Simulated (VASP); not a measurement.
# MnV (R-3m) in VASP: a series of runs, part 2 of 2

VASP 6.6.1. The steps go on from the part before.

## Step 5: Single point, PBEsol

File INCAR:

```
SYSTEM = MnV
PREC     = Accurate       ! precision mode
ENCUT    = 520            ! plane-wave cutoff, eV
EDIFF    = 1E-7           ! SCF threshold, eV
ISMEAR   = 0              ! smearing method
SIGMA    = 0.15           ! smearing width, eV
LREAL    = .FALSE.        ! projectors in reciprocal space
LASPH    = .TRUE.         ! aspherical terms in the spheres
NELM     = 60             ! most SCF steps
ALGO     = Fast           ! electronic algorithm
ISIF     = 2              ! what is computed and relaxed
LWAVE    = .FALSE.        ! write WAVECAR
LCHARG   = .TRUE.         ! write CHGCAR
GGA      = PS             ! functional
LELF     = .TRUE.         ! ELF
LVHAR    = .TRUE.       
NBANDS   = 20             ! bands
```

File KPOINTS:

```
regular mesh
0
G
  18 18 18
  0 0 0
```

File POSCAR:

```
MnV
1.0
    2.9109381160      0.1819336323      0.1819336323
    0.1819336323      2.9109381160      0.1819336323
    0.1819336323      0.1819336323      2.9109381160
Mn V
1 1
Direct
    0.0000000000      0.0000000000      0.0000000000
    0.5000000000      0.5000000000      0.5000000000
```

Potentials or basis: VASP PAW PBE potentials, release 64 (Mn_pv, V_sv).

Started as:

```
cat potpaw_PBE.64/Mn_pv/POTCAR potpaw_PBE.64/V_sv/POTCAR > POTCAR
mpirun -np 1 vasp_std > vasp.out
```

OUTCAR:

```text
SYSTEM = MnV
   PREC = Accurate
   ENCUT = 520
   EDIFF = 1E-7
   ISMEAR = 0
   LREAL = .FALSE.
   LASPH = .TRUE.
   NELM = 60
   ISIF = 2
   GGA = PS

 ion  position               nearest neighbor table
   1  0.000  0.000  0.000-   2 2.42   2 2.42   2 2.42   2 2.42   2 2.42   2 2.42   2 2.84   2 2.84

   2  0.500  0.500  0.500-   1 2.42   1 2.42   1 2.42   1 2.42   1 2.42   1 2.42   1 2.84   1 2.84

  LATTYP: Found a trigonal (rhomboedric) cell.
 ALAT       =     2.9222868457
 COS(alpha) =     0.1279069768

  Lattice vectors:

 A1 = (   2.9109381160,   0.1819336323,   0.1819336323)
 A2 = (   0.1819336323,   2.9109381160,   0.1819336323)
 A3 = (   0.1819336323,   0.1819336323,   2.9109381160)

Analysis of symmetry for initial positions (statically):
=====================================================================
 Subroutine PRICEL returns:
 Original cell was already a primitive cell.

 Routine SETGRP: Setting up the symmetry group for a
 trigonal (rhombohedral) supercell.

 Subroutine GETGRP returns: Found 12 space group operations
 (whereof 12 operations were pure point group operations)
 out of a pool of 12 trial point group operations.

The static configuration has the point symmetry D_3d.

Analysis of symmetry for dynamics (positions and initial velocities):
=====================================================================
 Subroutine PRICEL returns:
 Original cell was already a primitive cell.

 Routine SETGRP: Setting up the symmetry group for a
 trigonal (rhombohedral) supercell.

 Subroutine GETGRP returns: Found 12 space group operations
 (whereof 12 operations were pure point group operations)
 out of a pool of 12 trial point group operations.

The dynamic configuration has the point symmetry D_3d.

 Subroutine INISYM returns: Found 12 space group operations
 (whereof 12 operations are pure point group operations),
 and found     1 'primitive' translations

----------------------------------------------------------------------------------------

[... 111 lines left out ...]
     AMIX     =   0.40;   BMIX     =  1.00
     AMIX_MAG =   1.60;   BMIX_MAG =  1.00
  volume/ion in A,a.u.               =      12.19        82.29
  Fermi-wavevector in a.u.,A,eV,Ry     =   1.672379  3.160337 38.053459  2.796850
  Thomas-Fermi vector in A             =   2.757536
   LORBIT       =      0    0 simple, 1 ext, 2 COOP (PROOUT), +10 PAW based schemes
   GGA     = PS    functional components
   LHFCALC =     F    Hartree Fock is set to
   AEXX    =    0.0000 exact exchange contribution
   IVDW    =     0    specifies the selected vdW correction
   LEPSILON=     F    determine dielectric tensor
   LRPA    =     F    only Hartree local field effects (RPA)
 non-spin polarized calculation
 RMM-DIIS sequential band-by-band and
 Gauss-broadening in eV      SIGMA  =   0.15
  energy-cutoff  :      520.00
  volume of cell :       24.39
 maximum number of plane-waves:       676
 NGX is ok and might be reduce to    24
   NGX = 11   NGY = 11   NGZ = 11

 number of electron      25.9999996 magnetization

 Free energy of the ion-electron system (eV)
  ---------------------------------------------------
  ext. energy  EPLUGINS =         0.00000000
  ---------------------------------------------------
  free energy    TOTEN  =       -19.65906982 eV

  energy without entropy =      -19.64818198  energy(sigma->0) =      -19.65362590

 E-fermi :  10.1494     XC(G=0): -13.5175

 val. band max:       10.1443890883   @ k =  -0.4444   0.2222   0.1667
 cond. band min:      10.1498576472   @ k =  -0.4444   0.5000   0.2222
 fundamental gap:      0.0054685589
 Fermi energy:        10.1494319091

 k-point     1 :       0.0000    0.0000    0.0000
  band No.  band energies     occupation
      1     -53.9924      2.00000
      2     -37.6743      2.00000
      3     -37.6743      2.00000
      4     -37.6101      2.00000
      5     -27.8287      2.00000
      6     -27.8287      2.00000
[... 541 lines left out ...]
     19      16.9977      0.00000
     20      21.6467      0.00000

 [... further k-points ...]

------------------------ aborting loop because EDIFF is reached ----------------------------------------

  FORCE on cell =-STRESS in cart. coord.  units (eV):
  Direction    XX          YY          ZZ          XY          YZ          ZX
  --------------------------------------------------------------------------------------
  -------------------------------------------------------------------------------------
  Total       -1.7700589     -1.7700589     -1.7700589     -1.3029433     -1.3029433     -1.3029433
  in kB     -116.2798054   -116.2798054   -116.2798054    -85.5937575    -85.5937575    -85.5937575
  external PRESSURE =    -116.2798054 kB  Pullay stress =       0.0000000 kB

 VOLUME and BASIS-vectors are now :
 -----------------------------------------------------------------------------
  energy-cutoff  :      520.00
  volume of cell :       24.39
      direct lattice vectors                 reciprocal lattice vectors
     2.910938116  0.181933632  0.181933632     0.346076546 -0.020357444 -0.020357444
     0.181933632  2.910938116  0.181933632    -0.020357444  0.346076546 -0.020357444
     0.181933632  0.181933632  2.910938116    -0.020357444 -0.020357444  0.346076546

 POSITION                                       TOTAL-FORCE (eV/Angst)
 -----------------------------------------------------------------------------------
      0.00000      0.00000      0.00000         0.000000     -0.000000      0.000000
      1.63740      1.63740      1.63740        -0.000000      0.000000      0.000000
 -----------------------------------------------------------------------------------
    total drift:                               -0.000000      0.000000     -0.000000

  FREE ENERGIE OF THE ION-ELECTRON SYSTEM (eV)
  ---------------------------------------------------
  free  energy   TOTEN  =       -19.6590698225 eV

  energy  without entropy=      -19.6481819832  energy(sigma->0) =      -19.65362590
```

stdout:

```text
POSCAR found type information on POSCAR MnV
 POSCAR found :  2 types and       2 ions
 scaLAPACK will be used
 -----------------------------------------------------------------------------
|                                                                             |
|                                                                             |
|     You enforced a specific xc type in the INCAR file but a different       |
|     I HOPE YOU KNOW WHAT YOU ARE DOING!                                     |
|                                                                             |
 -----------------------------------------------------------------------------

 LDA part: xc-table for (Slater+PW92), standard interpolation
 POSCAR, INCAR and KPOINTS ok, starting setup
 FFT: planning ... GRIDC
 FFT: planning ... GRID_SOFT
 FFT: planning ... GRID
 WAVECAR not read
 entering main loop
```

Wall time 86 s (1 thread of Intel Xeon 6975P-C (Granite Rapids), shared host); peak memory 0.38 GiB.

Results:

| Item | Value |
| --- | --- |
| Free energy | -19.6591 eV |
| Pressure | -11.6 GPa |
| Band gap on the k mesh | zero (band 13 reaches 10.90 eV, above the bottom of band 14 at 9.56 eV) |

Caveat: the PAW data sets were made with another functional, which shifts forces and pressure a little. Spin polarisation is off, so any magnetic state and its effect on volume and gap are missing.

## Step 6: The runs side by side

| cell | further INCAR settings | gap on the mesh (eV) | pressure (GPa) |
| --- | --- | --- | --- |
| a = 2.982 Å, angles 75.7°, 2 atoms | ALGO = Fast; EDIFF = 1e-07; NBANDS = 20 | none | -4.9 |
| a = 3.050 Å, angles 105.7°, 2 atoms | ALGO = Fast; EDIFF = 1e-06; NBANDS = 20 | none | 52.8 |
| a = 2.916 Å, angles 95.9°, 2 atoms | ALGO = Fast; EDIFF = 1e-06; NBANDS = 20 | none | -11.3 |
| a = 2.922 Å, angles 82.7°, 2 atoms | ALGO = Fast; EDIFF = 1e-07; NBANDS = 20 | none | -11.6 |

Alike in all rows: task single point; level PBEsol; potentials or basis VASP PAW PBE potentials, release 64 (Mn_pv, V_sv); no spin polarisation; k mesh 18 × 18 × 18; cutoff (eV) 520; smearing gaussian 0.15 eV.

Caveats: the PAW data sets were made with another functional, which shifts forces and pressure a little.

Absolute energies hang on the potentials; compare differences alone.
